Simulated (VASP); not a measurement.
# ZrTaC2 (R-3m) in VASP: single point with PBEsol

Aim: the single point of ZrTaC2 with PBEsol.

All numbers are computed with VASP 6.6.1; they aren't measurements. Logs are shortened: lines on timing, memory, paths and dates and some standing lists are left out, and cuts for length are marked.

## 1. The cell of the first run

It takes space group R-3m (No. 166, trigonal). The conventional cell has a = 3.233 Å, b = 3.233 Å, c = 15.919 Å, α = 90.00°, β = 90.00°, γ = 120.00°. Within 3.1 Å of Zr (site symmetry -3m) lie 6 C at 2.33 Å. Within 3.0 Å of Ta (site symmetry -3m) lie 6 C at 2.25 Å. Within 3.0 Å of C (site symmetry 3m) lie 3 Ta at 2.25 Å and 3 Zr at 2.33 Å.

## 2. Single point, PBEsol

Contents of POSCAR:

```
ZrTaC2
1.0
   -1.6162758821      2.7994719468      0.0000000000
   -3.2325517642      0.0000000000      0.0000000000
   -1.6162758821      0.9331573156      5.3064719008
Zr Ta C
1 1 2
Direct
    0.0000000000      0.0000000000      0.0000000000
    0.5000000000      0.5000000000      0.5000000000
    0.2452767700      0.2452767700      0.2641696900
    0.7547232300      0.7547232300      0.7358303100
```

Contents of INCAR.step1:

```
SYSTEM = ZrTaC2
PREC = Accurate
ENCUT = 520
EDIFF = 1E-6
ISMEAR = 0
SIGMA = 0.05
LREAL = .FALSE.
LASPH = .TRUE.
NELM = 100
ALGO = Normal
ISIF = 2
LWAVE = .FALSE.
LCHARG = .TRUE.
LMAXMIX = 4
GGA = PS
NBANDS = 24
```

Contents of KPOINTS.step1:

```
Automatic mesh
0
G
  12 12 12
  0 0 0
```

Contents of INCAR.step2:

```
SYSTEM = ZrTaC2
PREC = Accurate
ENCUT = 520
EDIFF = 1E-6
ISMEAR = -5
SIGMA = 0.05
LREAL = .FALSE.
LASPH = .TRUE.
NELM = 100
ALGO = Normal
ISIF = 2
LWAVE = .FALSE.
LCHARG = .FALSE.
LMAXMIX = 4
GGA = PS
LORBIT = 10
NEDOS = 1001
ICHARG = 11
```

Contents of KPOINTS.step2:

```
Automatic mesh
0
G
  18 18 18
  0 0 0
```

Potentials or basis: VASP PAW PBE potentials, release 64 (Zr_sv, Ta_pv, C).

Command:

```sh
> cat potpaw_PBE.64/Zr_sv/POTCAR potpaw_PBE.64/Ta_pv/POTCAR potpaw_PBE.64/C/POTCAR > POTCAR
> cp INCAR.step1 INCAR
> cp KPOINTS.step1 KPOINTS
> mpirun -np 1 vasp_std > vasp.out
> cp INCAR.step2 INCAR
> cp KPOINTS.step2 KPOINTS
> mpirun -np 1 vasp_std > vasp.out
```

OUTCAR:

```text
SYSTEM = ZrTaC2
   PREC = Accurate
   ENCUT = 520
   EDIFF = 1E-6
   ISMEAR = -5
   LREAL = .FALSE.
   LASPH = .TRUE.
   NELM = 100
   ISIF = 2
   GGA = PS
   LORBIT = 10
   ICHARG = 11

 ion  position               nearest neighbor table
   1  0.000  0.000  0.000-   4 2.33   3 2.33   4 2.33   3 2.33   3 2.33   4 2.33   2 3.24   2 3.24
                             2 3.24   2 3.24   2 3.24   2 3.24
   2  0.500  0.500  0.500-   3 2.25   4 2.25   4 2.25   3 2.25   3 2.25   4 2.25   1 3.24   1 3.24
                             1 3.24   1 3.24   1 3.24   1 3.24
   3  0.245  0.245  0.264-   2 2.25   2 2.25   2 2.25   1 2.33   1 2.33   1 2.33
   4  0.755  0.755  0.736-   2 2.25   2 2.25   2 2.25   1 2.33   1 2.33   1 2.33

  LATTYP: Found a trigonal (rhomboedric) cell.
 ALAT       =     5.6251021623
 COS(alpha) =     0.8348798206

  Lattice vectors:

 A1 = (   0.0000000000,  -1.8663146312,   5.3064719008)
 A2 = (   1.6162758821,   0.9331573156,   5.3064719008)
 A3 = (  -1.6162758821,   0.9331573156,   5.3064719008)

Analysis of symmetry for initial positions (statically):
=====================================================================
 Subroutine PRICEL returns:
 Original cell was already a primitive cell.

 Routine SETGRP: Setting up the symmetry group for a
 trigonal (rhombohedral) supercell.

 Subroutine GETGRP returns: Found 12 space group operations
 (whereof 12 operations were pure point group operations)
 out of a pool of 12 trial point group operations.

The static configuration has the point symmetry D_3d.

Analysis of symmetry for dynamics (positions and initial velocities):
=====================================================================
 Subroutine PRICEL returns:
 Original cell was already a primitive cell.

 Routine SETGRP: Setting up the symmetry group for a
 trigonal (rhombohedral) supercell.

 Subroutine GETGRP returns: Found 12 space group operations
 (whereof 12 operations were pure point group operations)
 out of a pool of 12 trial point group operations.

The dynamic configuration has the point symmetry D_3d.

 Subroutine INISYM returns: Found 12 space group operations
 (whereof 12 operations are pure point group operations),
 and found     1 'primitive' translations

----------------------------------------------------------------------------------------

                                     Primitive cell

  volume of cell :      48.0206

  direct lattice vectors                    reciprocal lattice vectors
    -1.616275882  2.799471947  0.000000000     0.000000000  0.357210224 -0.062816376
    -3.232551764  0.000000000  0.000000000    -0.309353128 -0.178605112 -0.062816376
    -1.616275882  0.933157316  5.306471901     0.000000000  0.000000000  0.188449128

  length of vectors
     3.232551764  3.232551764  5.625102162     0.362691385  0.362691385  0.188449128

  position of ions in fractional coordinates (direct lattice)
     0.000000000  0.000000000  0.000000000
     0.500000000  0.500000000  0.500000000
     0.245276770  0.245276770  0.264169690
     0.754723230  0.754723230  0.735830310

  ion indices of the primitive-cell ions
   primitive index   ion index
                 1           1
                 2           2
                 3           3
                 4           4

----------------------------------------------------------------------------------------

 KPOINTS: Automatic mesh

Automatic generation of k-mesh.
 Grid dimensions read from file:
 generate k-points for:   18   18   18

 Generating k-lattice:

  Cartesian coordinates                     Fractional coordinates (reciprocal lattice)
     0.000000000  0.019845012 -0.003489799     0.055555556  0.000000000  0.000000000
    -0.017186285 -0.009922506 -0.003489799     0.000000000  0.055555556 -0.000000000
     0.000000000  0.000000000  0.010469396     0.000000000  0.000000000  0.055555556

  Length of vectors
     0.020149521  0.020149521  0.010469396

  Shift w.r.t. Gamma in fractional coordinates (k-lattice)
     0.000000000  0.000000000  0.000000000

 TETIRR: Found   2916 inequivalent tetrahedra from    34992

 Subroutine IBZKPT returns following result:
 ===========================================

 Found    580 irreducible k-points:

 Following reciprocal coordinates:
            Coordinates               Weight
  0.000000  0.000000  0.000000      1.000000
  0.055556  0.000000  0.000000      6.000000
  0.111111  0.000000  0.000000      6.000000
  0.166667  0.000000 -0.000000      6.000000
  0.222222  0.000000 -0.000000      6.000000
  0.277778  0.000000 -0.000000      6.000000
[... 16 lines left out ...]
 -0.277778  0.055556  0.000000     12.000000
 -0.222222  0.055556  0.000000     12.000000
 [... further k-points ...]
   k-points           NKPTS =    580   k-points in BZ     NKDIM =    580   number of bands    NBANDS=     19
   number of dos      NEDOS =   1001   number of ions     NIONS =      4
   total plane-waves  NPLWV =  24192
   dimension x,y,z NGX =    24 NGY =   24 NGZ =   42
   dimension x,y,z NGXF=    48 NGYF=   48 NGZF=   84
   ions per type =               1   1   2
   NGX,Y,Z   is equivalent  to a cutoff of  12.34, 12.34, 12.41 a.u.
   NGXF,Y,Z  is equivalent  to a cutoff of  24.69, 24.69, 24.83 a.u.
 SYSTEM =  ZrTaC2
   PREC   = accura    normal or accurate (medium, high low for compatibility)
   ISTART =      0    job   : 0-new  1-cont  2-samecut
   ICHARG =     11    charge: 1-file 2-atom 10-const
   ISPIN  =      1    spin polarized calculation?
   LNONCOLLINEAR =      F non collinear calculations
   LSORBIT =      F    spin-orbit coupling
   LASPH  =      T    aspherical Exc in radial PAW
   ENCUT  =  520.0 eV  38.22 Ry    6.18 a.u.   6.01  6.01 10.46*2*pi/ulx,y,z
   NELM   =    100;   NELMIN=  2; NELMDL=  0     # of ELM steps
   EDIFF  = 0.1E-05   stopping-criterion for ELM
   LREAL  =      F    real-space projection
   EDIFFG = 0.1E-04   stopping-criterion for IOM
   NSW    =      0    number of steps for IOM
   IBRION =     -1    ionic relax: 0-MD 1-quasi-New 2-CG
   NFREE  =      0    steps in history (QN), initial steepest desc. (CG)
   ISIF   =      2    stress and relaxation
   ISYM   =      2    0-nonsym 1-usesym 2-fastsym
   POTIM  = 0.5000    time-step for ionic-motion
   TEBEG  =    0.0;   TEEND  =   0.0 temperature during run
   PSTRESS=    0.0 pullay stress
   NELECT =      31.0000    total number of electrons
   NUPDOWN=      -1.0000    fix difference up-down
   EMIN   =  10.00;   EMAX   =-10.00  energy-range for DOS
   EFERMI =   0.00;   METHOD = LEGACY
   ISMEAR =    -5;   SIGMA  =   0.05  broadening in eV -4-tet -1-fermi 0-gaus
   EFERMI_NEDOS =   21; number of points for ismear=-14 and -15
   IALGO  =     38    algorithm
   IMIX   =      4    mixing-type and parameters
     AMIX     =   0.40;   BMIX     =  1.00
     AMIX_MAG =   1.60;   BMIX_MAG =  1.00
  volume/ion in A,a.u.               =      12.01        81.01
  Fermi-wavevector in a.u.,A,eV,Ry     =   1.414880  2.673735 27.237300  2.001885
  Thomas-Fermi vector in A             =   2.536376
   LORBIT       =     10    0 simple, 1 ext, 2 COOP (PROOUT), +10 PAW based schemes
   GGA     = PS    functional components
   LHFCALC =     F    Hartree Fock is set to
   AEXX    =    0.0000 exact exchange contribution
   IVDW    =     0    specifies the selected vdW correction
   LEPSILON=     F    determine dielectric tensor
   LRPA    =     F    only Hartree local field effects (RPA)
 non-spin polarized calculation
 Fermi weights with tetrahedron method with Bloechl corrections
  energy-cutoff  :      520.00
  volume of cell :       48.02
 maximum number of plane-waves:      1312

 number of electron      31.0000001 magnetization

 Free energy of the ion-electron system (eV)
  ---------------------------------------------------
  ext. energy  EPLUGINS =         0.00000000
  ---------------------------------------------------
  free energy    TOTEN  =       -44.28197910 eV

  energy without entropy =      -44.28197910  energy(sigma->0) =      -44.28197910

 E-fermi :   9.1117     XC(G=0): -12.7818

 val. band max:        9.1975709082   @ k =   0.0000   0.0000   0.0556
 cond. band min:       9.0716473938   @ k =   0.3889   0.0000   0.1667
 fundamental gap:     -0.1259235144
 Fermi energy:         9.1117469415

 k-point     1 :       0.0000    0.0000    0.0000
  band No.  band energies     occupation
      1     -39.4413      2.00000
      2     -25.9123      2.00000
      3     -25.7004      2.00000
      4     -25.7004      2.00000
      5     -17.7253      2.00000
      6     -17.1989      2.00000
[... 11 lines left out ...]
     18       9.2771      0.00000
     19      10.7472      0.00000

 k-point     2 :       0.0556    0.0000    0.0000
  band No.  band energies     occupation
      1     -39.4385      2.00000
      2     -25.9098      2.00000
      3     -25.7135      2.00000
      4     -25.7033      2.00000
      5     -17.7209      2.00000
      6     -17.2259      2.00000
[... 11 lines left out ...]
     18       9.6699      0.00000
     19      10.9317      0.00000

 k-point     3 :       0.1111    0.0000    0.0000
  band No.  band energies     occupation
      1     -39.4302      2.00000
      2     -25.9026      2.00000
      3     -25.7511      2.00000
      4     -25.7119      2.00000
      5     -17.7084      2.00000
      6     -17.3029      2.00000
[... 11 lines left out ...]
     18      10.2156      0.00000
     19      11.3945      0.00000

 k-point     4 :       0.1667    0.0000   -0.0000
  band No.  band energies     occupation
      1     -39.4176      2.00000
      2     -25.8916      2.00000
      3     -25.8081      2.00000
      4     -25.7250      2.00000
      5     -17.6891      2.00000
      6     -17.4187      2.00000
[... 11 lines left out ...]
     18      10.7759      0.00000
     19      11.7431      0.00000

 k-point     5 :       0.2222    0.0000   -0.0000
  band No.  band energies     occupation
      1     -39.4020      2.00000
      2     -25.8809      2.00000
      3     -25.8744      2.00000
      4     -25.7411      2.00000
      5     -17.6655      2.00000
      6     -17.5572      2.00000
[... 11 lines left out ...]
     18      11.2697      0.00000
     19      11.5084      0.00000
[... 334 lines left out ...]
      2     -26.0890      2.00000
      3     -25.8339      2.00000
      4     -25.7996      2.00000
      5     -17.9736      2.00000
      6     -17.5835      2.00000
[... 11 lines left out ...]
     18      12.1260      0.00000
     19      12.7520      0.00000

 k-point    22 :      -0.3333    0.0556    0.0000
  band No.  band energies     occupation
      1     -39.3617      2.00000
      2     -26.0451      2.00000
      3     -25.8432      2.00000
      4     -25.7881      2.00000
      5     -17.8885      2.00000
      6     -17.6002      2.00000
[... 11 lines left out ...]
     18      11.8403      0.00000
     19      12.7417      0.00000

 k-point    23 :      -0.2778    0.0556    0.0000
  band No.  band energies     occupation
      1     -39.3760      2.00000
      2     -25.9855      2.00000
      3     -25.8556      2.00000
      4     -25.7725      2.00000
      5     -17.7721      2.00000
      6     -17.6224      2.00000
[... 11 lines left out ...]
     18      11.4837      0.00000
     19      12.2051      0.00000

 k-point    24 :      -0.2222    0.0556    0.0000
  band No.  band energies     occupation
      1     -39.3922      2.00000
      2     -25.9168      2.00000
      3     -25.8696      2.00000
      4     -25.7547      2.00000
      5     -17.6529      2.00000
      6     -17.6314      2.00000
[... 11 lines left out ...]
     18      11.1014      0.00000
     19      11.6138      0.00000

 [... further k-points ...]

------------------------ aborting loop because EDIFF is reached ----------------------------------------

  FORCE on cell =-STRESS in cart. coord.  units (eV):
  Direction    XX          YY          ZZ          XY          YZ          ZX
  --------------------------------------------------------------------------------------
  -------------------------------------------------------------------------------------
  Total       -1.6756822     -1.6756822     -1.7030523      0.0000000      0.0000000     -0.0000000
  in kB      -55.9081035    -55.9081035    -56.8212899      0.0000000      0.0000000     -0.0000000
  external PRESSURE =     -56.2124990 kB  Pullay stress =       0.0000000 kB

 VOLUME and BASIS-vectors are now :
 -----------------------------------------------------------------------------
  energy-cutoff  :      520.00
  volume of cell :       48.02
      direct lattice vectors                 reciprocal lattice vectors
    -1.616275882  2.799471947  0.000000000     0.000000000  0.357210224 -0.062816376
    -3.232551764  0.000000000  0.000000000    -0.309353128 -0.178605112 -0.062816376
    -1.616275882  0.933157316  5.306471901     0.000000000  0.000000000  0.188449128

 POSITION                                       TOTAL-FORCE (eV/Angst)
 -----------------------------------------------------------------------------------
      0.00000      0.00000      0.00000        -0.000000     -0.000000      0.000000
     -3.23255      1.86631      2.65324        -0.000000     -0.000000      0.000000
     -1.61628      0.93316      1.40181         0.000000      0.000000     -0.016272
     -4.84883      2.79947      3.90466        -0.000000     -0.000000      0.016272
 -----------------------------------------------------------------------------------
    total drift:                               -0.000000     -0.000000     -0.000000

  FREE ENERGIE OF THE ION-ELECTRON SYSTEM (eV)
  ---------------------------------------------------
  free  energy   TOTEN  =       -44.2819790952 eV

  energy  without entropy=      -44.2819790952  energy(sigma->0) =      -44.28197910

 total charge

# of ion       s       p       d       tot
------------------------------------------
    1        2.175   6.045   1.694   9.914
    2        0.305   6.266   2.310   8.881
    3        0.867   1.517   0.000   2.384
    4        0.867   1.517   0.000   2.384
--------------------------------------------------
tot          4.214  15.345   4.004  23.563
```

It took 3.5 min on 1 thread of AMD EPYC 9R45 (Zen 5), shared host; peak memory 0.62 GiB.

Results:

| Quantity | Value |
| --- | --- |
| Valence electrons inside the program's atomic spheres | Zr 9.91; Ta 8.88; C 2.38 |

Levels at points of the mesh, in eV from the Fermi level:
```tsv
k point	band 14	band 15	band 16	band 17	band 18	band 19
(0.00, 0.00, 0.00)	-0.31	-0.30	0.15	0.17	0.17	1.64
(0.50, 0.00, 0.00)	-3.32	-2.74	0.27	0.58	3.25	3.69
(0.50, 0.50, 0.00)	-3.21	-0.96	-0.92	2.96	3.32	3.70
(0.00, 0.00, 0.50)	-2.41	-2.41	0.78	0.78	1.69	1.81
```

Caveat: the PAW data sets were made with another functional, which shifts forces and pressure a little; spin-orbit coupling is left out, which moves the levels of the heavy elements; an odd number of electrons without spin polarisation forces a metal; a magnetic or distorted state may lie lower.
